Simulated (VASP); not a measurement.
# YScO2 (R-3m) in VASP: a series of runs

The runs below take YScO2 through single point, with PBEsol+D3(BJ).

All numbers are computed with VASP 6.6.1; they aren't measurements. Logs are shortened: lines on timing, memory, paths and dates and some standing lists are left out, and cuts for length are marked.

## 1. The cell of the first run

It takes space group R-3m (No. 166, trigonal). Conventional cell: a = 3.598 Å, b = 3.598 Å, c = 18.457 Å, α = 90.00°, β = 90.00°, γ = 120.00°. Y (site symmetry -3m) has 6 O at 2.33 Å within 3.1 Å. Within 2.7 Å of Sc (site symmetry -3m) lie 2 O at 2.03 Å. O (site symmetry 3m) has 1 Sc at 2.03 Å and 3 Y at 2.33 Å within 2.7 Å.

## 2. Single point, PBEsol+D3(BJ)

Input file INCAR:

```
  PREC = Accurate
  ENCUT = 520
  EDIFF = 1E-7
  ISMEAR = 1
  SIGMA = 0.1
  LREAL = F
  LASPH = T
  NELM = 60
  ALGO = Normal
  ISIF = 2
  LWAVE = F
  LCHARG = F
  GGA = PS
  IVDW = 12
  NBANDS = 25
```

Input file KPOINTS:

```
Automatic mesh
0
Gamma
  8 8 8
```

Input file POSCAR:

```
YScO2
1.0
    1.7992317647      1.0387867163      6.1521856247
   -1.7992317647      1.0387867163      6.1521856247
    0.0000000000     -2.0775734326      6.1521856247
Y Sc O
1 1 2
Direct
    0.5000000000      0.5000000000      0.5000000000
    0.0000000000      0.0000000000      0.0000000000
    0.1099790000      0.1099790000      0.1099790000
    0.8900210000      0.8900210000      0.8900210000
```

Potentials or basis: VASP PAW PBE potentials, release 64 (Y_sv, Sc_sv, O).

Command:

```sh
$ cat potpaw_PBE.64/Y_sv/POTCAR potpaw_PBE.64/Sc_sv/POTCAR potpaw_PBE.64/O/POTCAR > POTCAR
$ mpirun -np 1 vasp_std > vasp.out
```

OUTCAR:

```text
PREC = Accurate
   ENCUT = 520
   EDIFF = 1E-7
   ISMEAR = 1
   LREAL = F
   LASPH = T
   NELM = 60
   ISIF = 2
   GGA = PS
   IVDW = 12
 IVDW          = 12

 ion  position               nearest neighbor table
   1  0.500  0.500  0.500-   3 2.33   4 2.33   3 2.33   3 2.33   4 2.33   4 2.33   2 3.71   2 3.71
                             2 3.71   2 3.71   2 3.71   2 3.71
   2  0.000  0.000  0.000-   3 2.03   4 2.03   1 3.71   1 3.71   1 3.71   1 3.71   1 3.71   1 3.71

   3  0.110  0.110  0.110-   2 2.03   1 2.33   1 2.33   1 2.33
   4  0.890  0.890  0.890-   2 2.03   1 2.33   1 2.33   1 2.33

  LATTYP: Found a trigonal (rhomboedric) cell.
 ALAT       =     6.4935122042
 COS(alpha) =     0.8464517423

  Lattice vectors:

 A1 = (   1.7992317647,   1.0387867163,   6.1521856247)
 A2 = (  -1.7992317647,   1.0387867163,   6.1521856247)
 A3 = (   0.0000000000,  -2.0775734326,   6.1521856247)

Analysis of symmetry for initial positions (statically):
=====================================================================
 Subroutine PRICEL returns:
 Original cell was already a primitive cell.

 Routine SETGRP: Setting up the symmetry group for a
 trigonal (rhombohedral) supercell.

 Subroutine GETGRP returns: Found 12 space group operations
 (whereof 12 operations were pure point group operations)
 out of a pool of 12 trial point group operations.

The static configuration has the point symmetry D_3d.

Analysis of symmetry for dynamics (positions and initial velocities):
=====================================================================
 Subroutine PRICEL returns:
 Original cell was already a primitive cell.

 Routine SETGRP: Setting up the symmetry group for a
 trigonal (rhombohedral) supercell.

 Subroutine GETGRP returns: Found 12 space group operations
 (whereof 12 operations were pure point group operations)
 out of a pool of 12 trial point group operations.

The dynamic configuration has the point symmetry D_3d.

 Subroutine INISYM returns: Found 12 space group operations
 (whereof 12 operations are pure point group operations),
 and found     1 'primitive' translations

----------------------------------------------------------------------------------------

                                     Primitive cell

  volume of cell :      68.9913

[... 90 lines left out ...]
   ENCUT  =  520.0 eV  38.22 Ry    6.18 a.u.  12.07 12.07 12.07*2*pi/ulx,y,z
   NELM   =     60;   NELMIN=  2; NELMDL= -5     # of ELM steps
   EDIFF  = 0.1E-06   stopping-criterion for ELM
   LREAL  =      F    real-space projection
   EDIFFG = 0.1E-05   stopping-criterion for IOM
   NSW    =      0    number of steps for IOM
   IBRION =     -1    ionic relax: 0-MD 1-quasi-New 2-CG
   NFREE  =      0    steps in history (QN), initial steepest desc. (CG)
   ISIF   =      2    stress and relaxation
   ISYM   =      2    0-nonsym 1-usesym 2-fastsym
   POTIM  = 0.5000    time-step for ionic-motion
   TEBEG  =    0.0;   TEEND  =   0.0 temperature during run
   PSTRESS=    0.0 pullay stress
   NELECT =      34.0000    total number of electrons
   NUPDOWN=      -1.0000    fix difference up-down
   EMIN   =  10.00;   EMAX   =-10.00  energy-range for DOS
   EFERMI =   0.00;   METHOD = LEGACY
   ISMEAR =     1;   SIGMA  =   0.10  broadening in eV -4-tet -1-fermi 0-gaus
   EFERMI_NEDOS =   21; number of points for ismear=-14 and -15
   IALGO  =     38    algorithm
   IMIX   =      4    mixing-type and parameters
     AMIX     =   0.40;   BMIX     =  1.00
     AMIX_MAG =   1.60;   BMIX_MAG =  1.00
  volume/ion in A,a.u.               =      17.25       116.39
  Fermi-wavevector in a.u.,A,eV,Ry     =   1.293113  2.443629 22.750856  1.672141
  Thomas-Fermi vector in A             =   2.424779
   LORBIT       =      0    0 simple, 1 ext, 2 COOP (PROOUT), +10 PAW based schemes
   GGA     = PS    functional components
   LHFCALC =     F    Hartree Fock is set to
   AEXX    =    0.0000 exact exchange contribution
   IVDW    =    12    specifies the selected vdW correction
   LEPSILON=     F    determine dielectric tensor
   LRPA    =     F    only Hartree local field effects (RPA)
 non-spin polarized calculation
 Methfessel and Paxton  Order N= 1 SIGMA  =   0.10
  energy-cutoff  :      520.00
  volume of cell :       68.99
 maximum number of plane-waves:      1882
   NGX = 25   NGY = 25   NGZ = 25

 number of electron      33.9999997 magnetization

 Free energy of the ion-electron system (eV)
  ---------------------------------------------------
  ext. energy  EPLUGINS =         0.00000000
  ---------------------------------------------------
  free energy    TOTEN  =       -35.76286659 eV

  energy without entropy =      -35.76289193  energy(sigma->0) =      -35.76287504

 E-fermi :   4.1427     XC(G=0): -10.1522

 val. band max:        4.0990703547   @ k =  -0.2500   0.5000   0.2500
 cond. band min:       4.1732943648   @ k =  -0.1250   0.5000   0.1250
 fundamental gap:      0.0742240101
 Fermi energy:         4.1426691197

 k-point     1 :       0.0000    0.0000    0.0000
  band No.  band energies     occupation
      1     -45.6715      2.00000
      2     -38.7727      2.00000
      3     -24.4903      2.00000
      4     -24.3773      2.00000
      5     -24.3773      2.00000
      6     -19.1646      2.00000
[... 661 lines left out ...]
     24       7.8889      0.00000
     25       8.5148      0.00000

 [... further k-points ...]

------------------------ aborting loop because EDIFF is reached ----------------------------------------

 Edisp (eV)   -0.91054

 E8    (eV) :    -0.6258

  FORCE on cell =-STRESS in cart. coord.  units (eV):
  Direction    XX          YY          ZZ          XY          YZ          ZX
  --------------------------------------------------------------------------------------
  -------------------------------------------------------------------------------------
  Total      -3.27596    -3.27596    -3.92941     0.00000    -0.00000     0.00000
  in kB     -76.07726   -76.07722   -91.25239     0.00000    -0.00000     0.00000
  external pressure =      -81.14 kB  Pullay stress =        0.00 kB

 VOLUME and BASIS-vectors are now :
 -----------------------------------------------------------------------------
  energy-cutoff  :      520.00
  volume of cell :       68.99
      direct lattice vectors                 reciprocal lattice vectors
     1.799231765  1.038786716  6.152185625     0.277896383  0.160443587  0.054181287
    -1.799231765  1.038786716  6.152185625    -0.277896383  0.160443587  0.054181287
     0.000000000 -2.077573433  6.152185625     0.000000000 -0.320887174  0.054181287

 POSITION                                       TOTAL-FORCE (eV/Angst)
 -----------------------------------------------------------------------------------
      0.00000      0.00000      9.22828        -0.000000     -0.000000     -0.000000
      0.00000      0.00000      0.00000         0.000000     -0.000000     -0.000000
      0.00000      0.00000      2.02983         0.000000     -0.000000      0.063627
      0.00000      0.00000     16.42672         0.000000      0.000000     -0.063627
 -----------------------------------------------------------------------------------
    total drift:                               -0.000000     -0.000000     -0.000000

  FREE ENERGIE OF THE ION-ELECTRON SYSTEM (eV)
  ---------------------------------------------------
  free  energy   TOTEN  =       -36.6734048913 eV

  energy  without entropy=      -36.6734302295  energy(sigma->0) =      -36.67341334
```

OSZICAR:

```text
N       E                     dE             d eps       ncg     rms          rms(c)
DAV:   1     0.341711124372E+03    0.34171E+03   -0.15828E+04  3258   0.138E+03
DAV:   2     0.285191440758E+01   -0.33886E+03   -0.32029E+03  3482   0.420E+02
DAV:   3    -0.407625922046E+02   -0.43615E+02   -0.42733E+02  5769   0.130E+02
DAV:   4    -0.425487088782E+02   -0.17861E+01   -0.17795E+01  4866   0.251E+01
DAV:   5    -0.426159870072E+02   -0.67278E-01   -0.67200E-01  4964   0.388E+00    0.327E+01
DAV:   6    -0.359054628389E+02    0.67105E+01   -0.34508E+01  5130   0.438E+01    0.287E+01
DAV:   7    -0.358461345266E+02    0.59328E-01   -0.32547E+00  4688   0.115E+01    0.200E+01
DAV:   8    -0.358285757382E+02    0.17559E-01   -0.11317E+00  4673   0.799E+00    0.558E+00
DAV:   9    -0.357632261134E+02    0.65350E-01   -0.29113E-01  5226   0.379E+00    0.613E-01
DAV:  10    -0.357633947423E+02   -0.16863E-03   -0.18099E-02  4884   0.108E+00    0.607E-01
DAV:  11    -0.357628554624E+02    0.53928E-03   -0.33932E-03  5241   0.470E-01    0.613E-02
DAV:  12    -0.357628650665E+02   -0.96041E-05   -0.26465E-04  4272   0.936E-02    0.543E-02
DAV:  13    -0.357628685999E+02   -0.35335E-05   -0.67534E-05  4812   0.553E-02    0.289E-02
DAV:  14    -0.357628673085E+02    0.12915E-05   -0.35169E-05  5364   0.435E-02    0.820E-03
DAV:  15    -0.357628667443E+02    0.56416E-06   -0.24507E-06  4620   0.112E-02    0.460E-03
DAV:  16    -0.357628665683E+02    0.17597E-06   -0.32051E-07  3596   0.397E-03    0.585E-04
DAV:  17    -0.357628665944E+02   -0.26086E-07   -0.26810E-08  1876   0.144E-03
   1 F= -.36673405E+02 E0= -.36673413E+02  d E =0.253383E-04
```

stdout:

```text
POSCAR found type information on POSCAR Y ScO
 POSCAR found :  3 types and       4 ions
 scaLAPACK will be used
 -----------------------------------------------------------------------------
|                                                                             |
|                                                                             |
|     You enforced a specific xc type in the INCAR file but a different       |
|     I HOPE YOU KNOW WHAT YOU ARE DOING!                                     |
|                                                                             |
 -----------------------------------------------------------------------------

 LDA part: xc-table for (Slater+PW92), standard interpolation
 POSCAR, INCAR and KPOINTS ok, starting setup
 FFT: planning ... GRIDC
 FFT: planning ... GRID_SOFT
 FFT: planning ... GRID
 WAVECAR not read
 entering main loop
```

It took 4.3 min on 1 thread of AMD EPYC 9R45 (Zen 5), shared host; peak memory 0.39 GiB.

What came out:

```yaml
Free_energy: -36.6734 eV
Pressure: -8.1 GPa
Largest_force: 0.064 eV/Å
Band_gap_on_the_k_mesh: zero (bands 17 and 18 overlap by 0.07 eV)
Dispersion_energy_per_atom: -0.228 eV
```

Forces in eV/Å, atoms in the order of the input:
```
Y    0.000  0.000  0.000
Sc   0.000  0.000  0.000
O    0.000  0.000  0.064
O    0.000  0.000 -0.064
```

Caveat: three body term missing; the cell stands under tension; the PAW data sets were made with another functional, which shifts forces and pressure a little.

## 3. Single point, PBEsol+D3(BJ)

This run uses another cell than the first one, of 17.76 Å³/atom.

Input file INCAR:

```
PREC = Accurate
ENCUT = 520
EDIFF = 1E-6
ISMEAR = 1
SIGMA = 0.1
LREAL = F
LASPH = T
NELM = 60
ALGO = Normal
ISIF = 2
LWAVE = F
LCHARG = F
GGA = PS
IVDW = 12
NBANDS = 25
```

Input file KPOINTS:

```
regular mesh
0
Gamma
  8 8 8
```

Input file POSCAR:

```
YScO2
1.0
    1.8168724167      1.0489715493      6.2125050166
   -1.8168724167      1.0489715493      6.2125050166
    0.0000000000     -2.0979430985      6.2125050166
Y Sc O
1 1 2
Direct
    0.5000000000      0.5000000000      0.5000000000
    0.0000000000      0.0000000000      0.0000000000
    0.1099790000      0.1099790000      0.1099790000
    0.8900210000      0.8900210000      0.8900210000
```

Potentials or basis: VASP PAW PBE potentials, release 64 (Y_sv, Sc_sv, O).

Command:

```sh
$ cat potpaw_PBE.64/Y_sv/POTCAR potpaw_PBE.64/Sc_sv/POTCAR potpaw_PBE.64/O/POTCAR > POTCAR
$ mpirun -np 1 vasp_std > vasp.out
```

OUTCAR:

```text
PREC = Accurate
   ENCUT = 520
   EDIFF = 1E-6
   ISMEAR = 1
   LREAL = F
   LASPH = T
   NELM = 60
   ISIF = 2
   GGA = PS
   IVDW = 12
 IVDW          = 12

 ion  position               nearest neighbor table
   1  0.500  0.500  0.500-   3 2.35   4 2.35   3 2.35   3 2.35   4 2.35   4 2.35   2 3.75   2 3.75
                             2 3.75   2 3.75   2 3.75   2 3.75
   2  0.000  0.000  0.000-   3 2.05   4 2.05   1 3.75   1 3.75   1 3.75   1 3.75   1 3.75   1 3.75

   3  0.110  0.110  0.110-   2 2.05   1 2.35   1 2.35   1 2.35
   4  0.890  0.890  0.890-   2 2.05   1 2.35   1 2.35   1 2.35

  LATTYP: Found a trigonal (rhomboedric) cell.
 ALAT       =     6.5571781485
 COS(alpha) =     0.8464517423

  Lattice vectors:

 A1 = (   1.8168724167,   1.0489715493,   6.2125050166)
 A2 = (  -1.8168724167,   1.0489715493,   6.2125050166)
 A3 = (   0.0000000000,  -2.0979430985,   6.2125050166)

Analysis of symmetry for initial positions (statically):
=====================================================================
 Subroutine PRICEL returns:
 Original cell was already a primitive cell.

[... 173 lines left out ...]

 E-fermi :   3.9540     XC(G=0): -10.0209

 val. band max:        3.9175713138   @ k =  -0.2500   0.5000   0.2500
 cond. band min:       3.9841337995   @ k =  -0.1250   0.5000   0.1250
 fundamental gap:      0.0665624857
 Fermi energy:         3.9540247901

 k-point     1 :       0.0000    0.0000    0.0000
  band No.  band energies     occupation
      1     -45.9449      2.00000
      2     -39.0692      2.00000
      3     -24.7211      2.00000
      4     -24.6532      2.00000
      5     -24.6532      2.00000
      6     -19.4038      2.00000
[... 661 lines left out ...]
     24       7.5770      0.00000
     25       8.1507      0.00000

 [... further k-points ...]

------------------------ aborting loop because EDIFF is reached ----------------------------------------

 Edisp (eV)   -0.88339

 E8    (eV) :    -0.6070

  FORCE on cell =-STRESS in cart. coord.  units (eV):
  Direction    XX          YY          ZZ          XY          YZ          ZX
  --------------------------------------------------------------------------------------
  -------------------------------------------------------------------------------------
  Total      -4.39601    -4.39601    -5.54252     0.00000    -0.00000     0.00000
  in kB     -99.14323   -99.14318  -125.00057     0.00000    -0.00000     0.00000
  external pressure =     -107.76 kB  Pullay stress =        0.00 kB

 VOLUME and BASIS-vectors are now :
 -----------------------------------------------------------------------------
  energy-cutoff  :      520.00
  volume of cell :       71.04
      direct lattice vectors                 reciprocal lattice vectors
     1.816872417  1.048971549  6.212505017     0.275198190  0.158885784  0.053655222
    -1.816872417  1.048971549  6.212505017    -0.275198190  0.158885784  0.053655222
     0.000000000 -2.097943099  6.212505017     0.000000000 -0.317771567  0.053655222

 POSITION                                       TOTAL-FORCE (eV/Angst)
 -----------------------------------------------------------------------------------
      0.00000      0.00000      9.31876        -0.000000      0.000000     -0.000000
      0.00000      0.00000      0.00000         0.000000      0.000000     -0.000000
      0.00000      0.00000      2.04974         0.000000      0.000000      0.024613
      0.00000      0.00000     16.58778         0.000000     -0.000000     -0.024613
 -----------------------------------------------------------------------------------
    total drift:                               -0.000000      0.000000      0.000000

  FREE ENERGIE OF THE ION-ELECTRON SYSTEM (eV)
  ---------------------------------------------------
  free  energy   TOTEN  =       -36.5537212799 eV

  energy  without entropy=      -36.5537834052  energy(sigma->0) =      -36.55374199
```

OSZICAR:

```text
N       E                     dE             d eps       ncg     rms          rms(c)
DAV:   1     0.338192685463E+03    0.33819E+03   -0.16005E+04  3258   0.138E+03
DAV:   2     0.458089868432E+01   -0.33361E+03   -0.31592E+03  3370   0.419E+02
DAV:   3    -0.406766204376E+02   -0.45258E+02   -0.44279E+02  5852   0.130E+02
DAV:   4    -0.425267938955E+02   -0.18502E+01   -0.18443E+01  4820   0.257E+01
DAV:   5    -0.425927278369E+02   -0.65934E-01   -0.65872E-01  4988   0.381E+00    0.309E+01
DAV:   6    -0.358323993092E+02    0.67603E+01   -0.35191E+01  5113   0.435E+01    0.274E+01
DAV:   7    -0.357619454617E+02    0.70454E-01   -0.33814E+00  4614   0.117E+01    0.195E+01
DAV:   8    -0.357479771526E+02    0.13968E-01   -0.12965E+00  4761   0.839E+00    0.580E+00
DAV:   9    -0.356705964960E+02    0.77381E-01   -0.34070E-01  5105   0.405E+00    0.600E-01
DAV:  10    -0.356709127956E+02   -0.31630E-03   -0.21196E-02  4986   0.113E+00    0.630E-01
DAV:  11    -0.356703114648E+02    0.60133E-03   -0.37438E-03  5171   0.474E-01    0.600E-02
DAV:  12    -0.356703237552E+02   -0.12290E-04   -0.28000E-04  4513   0.970E-02    0.502E-02
DAV:  13    -0.356703266991E+02   -0.29439E-05   -0.56859E-05  4868   0.535E-02    0.258E-02
DAV:  14    -0.356703268335E+02   -0.13435E-06   -0.25408E-05  5226   0.375E-02    0.805E-03
DAV:  15    -0.356703262981E+02    0.53540E-06   -0.18230E-06  2763   0.105E-02
   1 F= -.36553721E+02 E0= -.36553742E+02  d E =0.621253E-04
```

It took 4.5 min on 1 thread of AMD EPYC 9R45 (Zen 5), shared host; peak memory 0.41 GiB.

What came out:

```
Free energy                : -36.5537 eV
Pressure                   : -10.8 GPa
Largest force              : 0.025 eV/Å
Band gap on the k mesh     : zero (bands 17 and 18 overlap by 0.07 eV)
Dispersion energy per atom : -0.221 eV
```

Forces in eV/Å, atoms in the order of the input:
```
Y    0.000  0.000  0.000
Sc   0.000  0.000  0.000
O    0.000  0.000  0.025
O    0.000  0.000 -0.025
```

Levels at points of the mesh, in eV from the Fermi level:
```
           k point  band 15  band 16  band 17  band 18  band 19  band 20
(0.00, 0.00, 0.00)    -3.67    -3.67    -3.00     1.02     1.02     2.18
(0.50, 0.00, 0.00)    -4.34    -4.28    -0.71     0.67     1.65     2.08
(0.50, 0.50, 0.00)    -4.11    -3.88    -0.96     1.06     1.37     2.30
(0.50, 0.50, 0.50)    -3.92    -3.92    -2.61     1.14     1.14     1.14
```

Caveat: three body term missing; the cell stands under tension; the PAW data sets were made with another functional, which shifts forces and pressure a little.

[end of part 1 of 2]
